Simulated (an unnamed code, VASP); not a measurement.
# CaF2 (Fluorite): VASP beside the unnamed code

Aim: how closely do two programs agree when they are given the same cell, functional and k mesh? The cell is taken from a series of VASP runs on this material, whose earlier steps may have relaxed, scaled or displaced it; both programs get it as it stands.

Calculated with the unnamed code; plane waves, with VASP 6.6.1 beside it; relaxation of cell and atoms at PBEsol with D3(BJ).

## Step 1: Starting point

Symmetry: Fm-3m, No. 225, cubic system. Conventional cell: a = 5.390 Å, b = 5.390 Å, c = 5.390 Å, α = 90.00°, β = 90.00°, γ = 90.00°. Nearest to Ca lie 8 F at 2.33 Å. Nearest to F lie 4 Ca at 2.33 Å. Farther neighbours and most contacts between anions are not listed.

Structure file:

```cif
data_structure
_symmetry_space_group_name_H-M 'Fm-3m'
_symmetry_Int_Tables_number 225
_cell_length_a 5.3901
_cell_length_b 5.3901
_cell_length_c 5.3901
_cell_angle_alpha 90.000
_cell_angle_beta 90.000
_cell_angle_gamma 90.000
_cell_volume 156.60
loop_
_atom_site_label
_atom_site_type_symbol
_atom_site_symmetry_multiplicity
_atom_site_Wyckoff_symbol
_atom_site_fract_x
_atom_site_fract_y
_atom_site_fract_z
_atom_site_occupancy
Ca1 Ca 4 a 0.00000 0.00000 0.00000 1
F1 F 8 c 0.25000 0.25000 0.75000 1
```

## Step 2: VASP: relaxation of cell and atoms, PBEsol with D3(BJ)

The relaxed volume is the usual yardstick between codes: its relative difference is about their pressure difference at one cell divided by the bulk modulus.

Lines of VASP's logs that name or quote its potential files are left out.

INCAR reads:

```
SYSTEM = CaF2
PREC = Accurate
ENCUT = 520
EDIFF = 1E-06
NELM = 100
ISMEAR = 0
SIGMA = 0.03
LREAL = .FALSE.
ALGO = Normal
GGA = PS
IVDW = 12
NBANDS = 18
LORBIT = 11
LWAVE = .FALSE.
LCHARG = .FALSE.
KPAR = 2
IBRION = 2
NSW = 50
ISIF = 3
EDIFFG = -0.01
```

POSCAR reads:

```
CaF2
1.0
    0.0000000000      2.6950643814      2.6950643814
    2.6950643814      0.0000000000      2.6950643814
    2.6950643814      2.6950643814      0.0000000000
Ca F
1 2
Direct
    0.0000000000      0.0000000000      0.0000000000
    0.7500000000      0.7500000000      0.7500000000
    0.2500000000      0.2500000000      0.2500000000
```

KPOINTS reads:

```
Automatic mesh
0
Gamma
8 8 8
0 0 0
```

The projector-augmented-wave data sets are Ca_sv and F (PBE family, release 64).

Command:

```sh
$ mpirun -np 2 vasp_std
```

Numbers of over 12 decimals in the logs are rounded to 6 here.

The log of the run:

```text
[banner, memory and clock lines left out]
running    2 mpi-ranks, on    1 nodes
 distrk:  each k-point on    1 cores,    2 groups
 distr:  one band on    1 cores,    1 groups

 POSCAR found type information on POSCAR CaF
 POSCAR found :  2 types and       3 ions
|                                                                             |
|               ----> ADVICE to this user running VASP <----                  |
|                                                                             |
|     You enforced a specific xc type in the INCAR file but a different       |
|     [... a line on the potential file left out ...]
|     I HOPE YOU KNOW WHAT YOU ARE DOING!                                     |
|                                                                             |

 LDA part: xc-table for (Slater+PW92), standard interpolation
 POSCAR, INCAR and KPOINTS ok, starting setup
 FFT: planning ... GRIDC
 FFT: planning ... GRID_SOFT
 FFT: planning ... GRID
 WAVECAR not read
 entering main loop
       N       E                     dE             d eps       ncg     rms          rms(c)
DAV:   1     0.212962532531E+03    0.21296E+03   -0.13552E+04  1044   0.137E+03
DAV:   2    -0.845926047269E+01   -0.22142E+03   -0.21427E+03  1278   0.363E+02
DAV:   3    -0.186290964503E+02   -0.10170E+02   -0.10141E+02  1130   0.824E+01
DAV:   4    -0.189738454718E+02   -0.34475E+00   -0.34440E+00  1712   0.121E+01
DAV:   5    -0.189764803844E+02   -0.26349E-02   -0.26348E-02  1160   0.118E+00    0.736E+00
DAV:   6    -0.178936751847E+02    0.10828E+01   -0.47502E+00  1080   0.155E+01    0.301E+00
DAV:   7    -0.178815801951E+02    0.12095E-01   -0.13507E-01  1244   0.344E+00    0.164E+00
DAV:   8    -0.178901809097E+02   -0.86007E-02   -0.31615E-02  1280   0.200E+00    0.178E-01
DAV:   9    -0.178931299191E+02   -0.29490E-02   -0.70066E-03  1264   0.598E-01    0.136E-01
DAV:  10    -0.178937816921E+02   -0.65177E-03   -0.13264E-03  1114   0.295E-01    0.158E-02
DAV:  11    -0.178937917006E+02   -0.10008E-04   -0.46512E-05  1428   0.571E-02    0.715E-03
DAV:  12    -0.178937971129E+02   -0.54124E-05   -0.12210E-05  1228   0.272E-02    0.406E-03
DAV:  13    -0.178937968583E+02    0.25468E-06   -0.28188E-06  1162   0.136E-02
   1 F= -.18338552E+02 E0= -.18338552E+02  d E =-.183386E+02
 curvature:   0.00 expect dE= 0.000E+00 dE for cont linesearch  0.000E+00
 trial: gam= 0.00000 g(F)=  0.223E-46 g(S)=  0.105E-05 ort = 0.000E+00 (trialstep = 0.100E+01)
 search vector abs. value=  0.105E-05
 reached required accuracy - stopping structural energy minimisation
```

Hardware: 2 MPI ranks of AMD EPYC 7R43 (Zen 3), shared host.

OUTCAR, selected parts (step 2):

```text
ion  position               nearest neighbor table
   1  0.000  0.000  0.000-   2 2.33   2 2.33   2 2.33   2 2.33   3 2.33   3 2.33   3 2.33   3 2.33

  LATTYP: Found a face centered cubic cell.
 ALAT       =     5.3901287628

 Subroutine GETGRP returns: Found 48 space group operations
 (whereof 48 operations were pure point group operations)

The static configuration has the point symmetry O_h .

 Found     29 irreducible k-points:

   k-points           NKPTS =     29   k-points in BZ     NKDIM =     29   number of bands    NBANDS=     18

   dimension x,y,z NGX =    28 NGY =   28 NGZ =   28
   dimension x,y,z NGXF=    56 NGYF=   56 NGZF=   56

   ENCUT  =  520.0 eV  38.22 Ry    6.18 a.u.   7.09  7.09  7.09*2*pi/ulx,y,z

   NELECT =      24.0000    total number of electrons

 k-points in reciprocal lattice and weights: Automatic mesh
   0.00000000  0.00000000  0.00000000       0.002
   0.12500000  0.00000000  0.00000000       0.016
   0.25000000  0.00000000  0.00000000       0.016
   0.37500000  0.00000000  0.00000000       0.016
   0.50000000  0.00000000  0.00000000       0.008
   0.12500000  0.12500000  0.00000000       0.012
   0.25000000  0.12500000  0.00000000       0.047
   0.37500000  0.12500000  0.00000000       0.047
   0.50000000  0.12500000  0.00000000       0.047
[...]
-0.37500000  0.50000000  0.12500000       0.023
  -0.25000000  0.50000000  0.25000000       0.012

 average (electrostatic) potential at core
       1 -45.2208       2 -76.5963       3 -76.5963

 E-fermi :  -0.6578

 k-point     1 :       0.0000    0.0000    0.0000
  band No.  band energies     occupation
    ...
      8      -3.1426      2.00000
      9      -3.1426      2.00000
     10      -1.1322      2.00000
     11      -1.1322      2.00000
     12      -1.1322      2.00000
     13       6.4554      0.00000
     14       8.4002      0.00000
     15       8.4002      0.00000
     16      10.6728      0.00000
     17      10.6728      0.00000
    ...

 k-point     2 :       0.1250    0.0000    0.0000
  band No.  band energies     occupation
    ...
      8      -3.0661      2.00000
      9      -2.9992      2.00000
     10      -1.3267      2.00000
     11      -1.2091      2.00000
     12      -1.2091      2.00000
     13       6.8673      0.00000
     14       8.4386      0.00000
     15       8.4386      0.00000
     16      10.5105      0.00000
     17      10.6274      0.00000
    ...

 k-point     3 :       0.2500    0.0000    0.0000
  band No.  band energies     occupation
    ...
      8      -2.8666      2.00000
      9      -2.6600      2.00000
     10      -1.7327      2.00000
     11      -1.4030      2.00000
     12      -1.4030      2.00000
     13       7.7873      0.00000
     14       8.5284      0.00000
     15       8.5284      0.00000
     16      10.2469      0.00000
     17      10.5179      0.00000
    ...

 Edisp (eV)   -0.44476

  Total       0.00466     0.00466     0.00466    -0.00000     0.00000    -0.00000
  in kB       0.19069     0.19069     0.19069    -0.00000     0.00000    -0.00000
  external pressure =        0.19 kB  Pullay stress =        0.00 kB

  energy-cutoff  :      520.00
  volume of cell :       39.15
      direct lattice vectors                 reciprocal lattice vectors
     0.000000000  2.695064381  2.695064381    -0.185524325  0.185524325  0.185524325
     2.695064381  0.000000000  2.695064381     0.185524325 -0.185524325  0.185524325
     2.695064381  2.695064381  0.000000000     0.185524325  0.185524325 -0.185524325

 POSITION                                       TOTAL-FORCE (eV/Angst)
 -----------------------------------------------------------------------------------
      0.00000      0.00000      0.00000         0.000000      0.000000      0.000000
      4.04260      4.04260      4.04260        -0.000000     -0.000000     -0.000000
      1.34753      1.34753      1.34753         0.000000      0.000000      0.000000
 -----------------------------------------------------------------------------------
    total drift:                                0.000000      0.000000      0.000000

  FREE ENERGIE OF THE ION-ELECTRON SYSTEM (eV)
  ---------------------------------------------------
  free  energy   TOTEN  =       -18.3385522267 eV

  energy  without entropy=      -18.3385522267  energy(sigma->0) =      -18.33855223

 reached required accuracy - stopping structural energy minimisation

 total charge
# of ion       s       p       d       tot
------------------------------------------
    1        2.024   5.874   0.239   8.136
    2        1.732   4.383   0.000   6.114
    3        1.732   4.383   0.000   6.114
--------------------------------------------------
tot          5.487  14.639   0.239  20.365

[... 3 further parts left out ...]
```

CONTCAR:

```
CaF2
   1.00000000000000
     0.0000000000000000    2.6950643813999999    2.6950643813999999
     2.6950643813999999    0.0000000000000000    2.6950643813999999
     2.6950643813999999    2.6950643813999999    0.0000000000000000
  Ca              F
     1     2
Direct
     0.0000000000000000    0.0000000000000000    0.0000000000000000
     0.7500000000000000    0.7500000000000000    0.7500000000000000
     0.2500000000000000    0.2500000000000000    0.2500000000000000
```

## Step 3: unnamed code: relaxation of cell and atoms, PBEsol with D3(BJ)

The unnamed code runs on its default PAW (the set named soft_2) files.

The same cell, functional, mesh and smearing now go to the unnamed code, which takes its cutoff from its data sets.

input.yaml reads:

```yaml
crystal:
  lattice:
    - [0.0, 2.6950643814, 2.6950643814]
    - [2.6950643814, 0.0, 2.6950643814]
    - [2.6950643814, 2.6950643814, 0.0]
  atoms:
    - { symbol: Ca, position: [0.0, 0.0, 0.0] }
    - { symbol: F, position: [0.75, 0.75, 0.75] }
    - { symbol: F, position: [0.25, 0.25, 0.25] }
hamiltonian:
  xc: pbesol
  pseudopotentials: { kind: paw }
  dispersion: d3bj
kpoints:
  mp_grid: { grid: [8, 8, 8] }
scf:
  occupations: { method: gaussian, width: 0.03 }
relax:
  f_tol: 0.01
  max_steps: 60
  cell: { stress_tol: 0.05 }
output:
  forces: true
  stress: true
  write_density: true
  write_potential: true
  elf: true
  volumetric_format: npy
```

Command:

```sh
$ dft run input.yaml --threads 4 --pin off --max-ram 9216MiB --backend cpu --events-out ev --progress --plain --runs-dir out
```

The log of the run:

```text
Engine: dft, aarch64-unknown-linux-gnu
Pseudopotentials: kind: paw
Pseudopotential: Ca, paw, valence charge 10, recommended cutoff 420 eV (normal), Ca.paw
Pseudopotential: F, paw, valence charge 7, recommended cutoff 420 eV (normal), F.paw
Functional definition: PBEsol
  exchange = pbesol_x
  correlation = pbesol_c
Crystal: 3 atoms, lattice volume = 39.151 Å³
Basis set: ecut = 420 eV, 749 PW (Γ), exchange–correlation on 54×54×54 points (8 copies of the dense FFT grid, shifted against one another)
Bands: 16, of which v1, the nominal top of the filled ones, is band 12 counted from 1 (11 counted from 0)
Symmetry: 48 space group operations
Space group: Fm-3m (ITA 225), of the structure as read, at distance tolerance 3.4e-5 Å
k-points: 29 of 512
Non-local potential: Ca, projectors of the file, l = 0: 3, l = 1: 2, l = 2: 2
Non-local potential: F, projectors of the file, l = 0: 2, l = 1: 2, l = 2: 1
PAW form: soft (Blöchl's): semilocal exchange-correlation on the pseudo side does not see the compensation charge
PAW frozen core: Ca, regenerated for the run's functional, and the local potential with it (the file was generated under x = pbe(κ = 0.804, μ = 0.219515), c = pbe(β = 0.066725))
PAW frozen core: F, regenerated for the run's functional, and the local potential with it (the file was generated under x = pbe(κ = 0.804, μ = 0.219515), c = pbe(β = 0.066725))
PAW one-centre angular grid: Ca, 110 points (default); XC on 64 Gauss nodes
PAW one-centre angular grid: F, 110 points (default); XC on 64 Gauss nodes
Initial density: superposition of atomic densities (neutral atoms: chi_scale 0, normalization atom), corrected by the library's trained network
Initial wavefunctions: pseudopotential atomic-orbital guess
Functional: x = pbesol(κ = 0.804, μ = 0.123457), c = pbesol(β = 0.046)
SCF iter   1: F=—  HF=-3401.343967 eV  |F-HF|=—  |Δ(HF+E_count)|=         —  Δρ=1.37e-2  dr2=4.54e-2  ethr=1.77e-3  ⟨swp⟩=6.6  Hψ=2874  notcnv=0
preconditioner: auto → none  [insulator: Δε(μ)=7.186 eV  Ē_g=18.421 eV  σ=0.030 eV  W_gap=1.00  n_scr=14 (ndim 8)  ℏωp=27.8 eV  f_vac=0.110  D(μ)=0.00/eV (n_scr^D=0)  ε∞_Penn≈3.3]
SCF iter   2: F=—  HF=-3401.331116 eV  |F-HF|=—  |Δ(HF+E_count)|=   1.29e-2  Δρ=5.66e-3  dr2=6.73e-3  ethr=1.89e-4  ⟨swp⟩=2.1  Hψ=1126  notcnv=0
SCF iter   3: F=—  HF=-3401.329065 eV  |F-HF|=—  |Δ(HF+E_count)|=   2.05e-3  Δρ=8.06e-4  dr2=1.78e-4  ethr=2.80e-5  ⟨swp⟩=2.0  Hψ=796  notcnv=0
SCF iter   4: F=—  HF=-3401.329091 eV  |F-HF|=—  |Δ(HF+E_count)|=   2.58e-5  Δρ=2.76e-4  dr2=8.63e-6  ethr=7.40e-7  ⟨swp⟩=3.0  Hψ=811  notcnv=0
SCF iter   5: F=—  HF=-3401.328988 eV  |F-HF|=—  |Δ(HF+E_count)|=   1.03e-4  Δρ=4.32e-5  dr2=5.55e-7  ethr=3.60e-8  ⟨swp⟩=3.0  Hψ=812  notcnv=0
SCF iter   6: F=-3401.328988 eV  HF=-3401.328988 eV  |F-HF|=5.94e-9  |Δ(HF+E_count)|=   1.07e-7  Δρ=5.82e-6  dr2=8.43e-9  ethr=4.17e-10  ⟨swp⟩=7.9  Hψ=2759  notcnv=0
SCF 1 converged in 6 iterations: F = -3401.328988 eV  dr2 = 8.43e-9
  greatest PAW one-centre occupation: 0.996 electrons in one spin orbital (limit 2), on the Ca atom at site 0 (counted from 0), in its partial waves of l = 0
relax step   1: F+E_penalty+E_count = -3401.32898839 eV  Δ(F+E_penalty+E_count) = +0.000e0 eV  max|allowed force component| = 6.939e-18 eV/Å  Δτ_max = 0.0000 Å  P = -0.370 GPa  Ω = 39.151 Å³  (6 SCF iters, dr2 threshold 1.00e-7 eV, accepted)
[...]
relax step   2: F+E_penalty+E_count = -3401.32966316 eV  Δ(F+E_penalty+E_count) = -6.748e-4 eV  max|allowed force component| = 1.927e-17 eV/Å  Δτ_max = 0.0000 Å  P = -0.056 GPa  Ω = 39.026 Å³  energy of the carried Pulay correction = +5.087e-4 eV  (4 SCF iters, dr2 threshold 3.00e-7 eV, accepted)
[...]
relax step   3: F+E_penalty+E_count = -3401.32975817 eV  Δ(F+E_penalty+E_count) = -9.501e-5 eV  max|allowed force component| = 2.005e-17 eV/Å  Δτ_max = 0.0000 Å  P = -0.000 GPa  Ω = 39.004 Å³  energy of the carried Pulay correction = +5.997e-4 eV  (4 SCF iters, dr2 threshold 7.93e-9 eV, accepted)
[...]
relax step   4: F+E_penalty+E_count = -3401.32935756 eV  Δ(F+E_penalty+E_count) = +4.006e-4 eV  max|allowed force component| = 3.007e-17 eV/Å  Δτ_max = 0.0000 Å  P = -0.031 GPa  Ω = 39.004 Å³  stress off target by 3.09e-2 GPa  SCF on the basis re-selected at this cell (its energy is not comparable with the rows above)  (5 SCF iters)
basis re-selected at this cell: Δ(F+E_penalty+E_count) = +4.006e-4 eV, ΔP = -0.031 GPa vs the last step (what re-selecting the basis moved, of the pressure what is left beyond the Pulay correction that the steps carried, after the strain that the cell walked since its last selection, with what the two solves' SCF thresholds leave and, on support functions, any second-order correction that the steps lacked; it is no m [...]
SCF converged after 5 iterations
Free energy (F): -3401.329358 eV
Harris-Foulkes:  -3401.329358 eV  (|F-HF|=1.05e-11)
Internal energy: -3401.329358 eV  (E = F + TS)
E sigma→0 (E₀):  -3401.329358 eV
Fermi energy:    7.323889 eV
--- Per-component energies (eV) ---
  E_band       = -176.972075
  E_kinetic    = 693.439996
  E_local      = -1749.930868  (includes V_loc(G=0)·N_el)
  E_nonlocal   = 212.055929
  E_hartree    = 619.982094
  E_xc         = -295.016166
  E_vxc        = -375.723669  (∫ρ·V_xc dr)
  E_paw        = -1224.381733  (= ΣΔE_a)
  E_vpaw       = -196.781650  (= ΣTr[D̂ρ^β])
  E_aug_tail   = 0.004022  (compensation charges beyond the density's cutoff)
  E_ewald      = -1657.239694
  E_disp       = -0.446617  (pairwise vdW)
  E_core_change = 0.203680  (= ΣΔE_core)
  E_smearing   = -0.000000  (= −TS)
  E_closure    = 0.000000  (closes the sum)
  Σ components = -3401.329358   (vs F -3401.329358, Δ=0.00e0)
--- Forces (eV/Å), atoms counted from 1 ---
  atom   1  Ca    -0.00000000     0.00000000     0.00000000
  atom   2  F      0.00000000     0.00000000     0.00000000
  atom   3  F     -0.00000000    -0.00000000    -0.00000000
  max |Σ_I F_I| component: 1.16e-17 eV/Å
--- Stress (GPa, compression-positive) ---
       -0.030883      -0.000000      -0.000000
       -0.000000      -0.030883      -0.000000
       -0.000000      -0.000000      -0.030883
  P = ⅓ Tr σ = -0.0309 GPa (-0.309 kbar)
--- Band table (eV; the first three rows and the last of 29) ---
  k-point 0: bands = [... 8 lower, 1.3598, 3.3746, 3.3746, 3.3746, 11.0081, 12.9314, 12.9314, 15.2137]
  k-point 1: bands = [... 8 lower, 1.5025, 3.1805, 3.2980, 3.2980, 11.4199, 12.9699, 12.9699, 15.0501]
  k-point 2: bands = [... 8 lower, 1.8423, 2.7748, 3.1035, 3.1035, 12.3377, 13.0600, 13.0600, 14.7872]
  k-point 28: bands = [... 8 lower, 2.5390, 2.5390, 3.3356, 3.5417, 12.1298, 13.5801, 13.8050, 13.8050]
--- Relaxed structure (3 steps of the walk, 3 accepted, 1 SCFs on fresh bases) ---
  F+E_penalty+E_count = -3401.32935756 eV   max|allowed force component| = 3.007e-17 eV/Å   (the final SCF, on the basis selected at the relaxed cell)
  cell:  # Å, volume = 39.0040 Å³
    - [0, 2.691698, 2.691698]
    - [2.691698, 0, 2.691698]
    - [2.691698, 2.691698, 0]
  atoms:
    - { symbol: Ca, position: [0, 0, 0] }
    - { symbol: F, position: [0.75, 0.75, 0.75] }
    - { symbol: F, position: [0.25, 0.25, 0.25] }
```

Run time: 2 s. Hardware: 4 threads of Arm Neoverse V1, shared host; peak memory 0.31 GiB.

## Step 4: Side by side

Known differences besides the potentials themselves: both relaxations stop at a tolerance, which leaves soft axes loose, and VASP keeps its plane-wave basis; the cutoff is 420 eV in the unnamed code and 520 eV in VASP; the unnamed code makes its cores anew for this functional, VASP keeps those of its PBE data sets; VASP leaves aspherical gradient terms in its spheres out (LASPH is not set), the unnamed code keeps them; the unnamed code adds a Pulay correction to the stress that steers its cell, VASP none. Total energies have different zeros and are not compared.

Both answers:

| quantity | unnamed code | VASP | difference |
| --- | --- | --- | --- |
| volume (Å³) | 39.00 | 39.15 | -0.37 % |
| edge a after relaxation, in the typed setting (Å) | 3.807 | 3.811 | -0.13 % |

The walks stopped with -0.03 GPa left in the unnamed code and 0.02 GPa in VASP; each walk ends within a tolerance, so the volume difference is uncertain by about these residues over the bulk modulus, most in soft cells.

## Step 5: Outcome

| Quantity | Value |
| --- | --- |
| difference in volume (relaxation of cell and atoms, PBEsol with D3(BJ)) | -0.37 % |

The difference in volume is -0.37 % (relaxation of cell and atoms, PBEsol with D3(BJ)), within the 1.2 % picked in this series as the mark of a large difference, as far as the stopping tolerances let one tell. Such differences can come from data sets, numerical settings and the points named under the comparisons, not from the functional's error against experiment.

[Lines on the potential files, build, host, timing and source positions are cut from VASP's logs without a mark.]

[Logs are printed without paths, hosts, clocks, repeated set-up lines and the standing remarks that a program may print on its own settings, such as how far it seeks lower states.]

[Hosts, paths, dates, database ids (printed as entryN), source tags and the programs' standing remarks are cut or masked in the printed files.]
